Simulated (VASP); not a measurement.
Input of a VASP 6.6.1 run:

Contents of INCAR:

```
SYSTEM = In2Ni3Se2
  ALGO = Normal
  EDIFF = 1E-7
  EDIFFG = -0.01
  ENCUT = 600
  GGA = PE
  IBRION = 2
  ISIF = 3
  ISMEAR = -1
  ISPIN = 2
  LASPH = .True.
  LCHARG = .False.
  LMAXMIX = 4
  LORBIT = 11
  LREAL = .False.
  LWAVE = .False.
  MAGMOM = 0 0 0 0 1 1 1
  NELM = 100
  NSW = 60
  PREC = Accurate
  SIGMA = 0.05
```

Contents of KPOINTS:

```
k-points
0
Gamma
  5 5 5
  0 0 0
```

File POSCAR:

```
In2Ni3Se2
1.0
    2.7100825649      1.5646668984      4.7174557328
   -2.7100825649      1.5646668984      4.7174557328
    0.0000000000     -3.1293337967      4.7174557328
In Se Ni
2 2 3
Direct
    0.5000000000      0.5000000000      0.5000000000
    0.0000000000      0.0000000000      0.0000000000
    0.7172085200      0.7172085200      0.7172085200
    0.2827914800      0.2827914800      0.2827914800
    0.5000000000      0.0000000000      0.0000000000
    0.0000000000      0.5000000000      0.0000000000
    0.0000000000      0.0000000000      0.5000000000
```

Potentials or basis: VASP PAW PBE potentials, release 54 (In_d, Se, Ni).

Command:

```sh
$ cat potpaw_PBE.54/In_d/POTCAR potpaw_PBE.54/Se/POTCAR potpaw_PBE.54/Ni/POTCAR > POTCAR
$ mpirun -np 1 vasp_std > vasp.out
```

(1) Estimate the relaxed volume.

(2) Estimate the space group after relaxing (to 0.05 Å).

(3) Estimate the relaxed cell.

Results:

(1) 17.74 Å³/atom.

(2) R-3m (No. 166).

(3) a = 5.732 Å, b = 5.732 Å, c = 5.732 Å, α = 57.06°, β = 57.06°, γ = 57.06°.

Run time: the PBE cell relaxation behind this (7 atoms in its input) took 14 min on one MPI rank of Intel Xeon 6975P-C (Granite Rapids). The host was shared with other jobs.
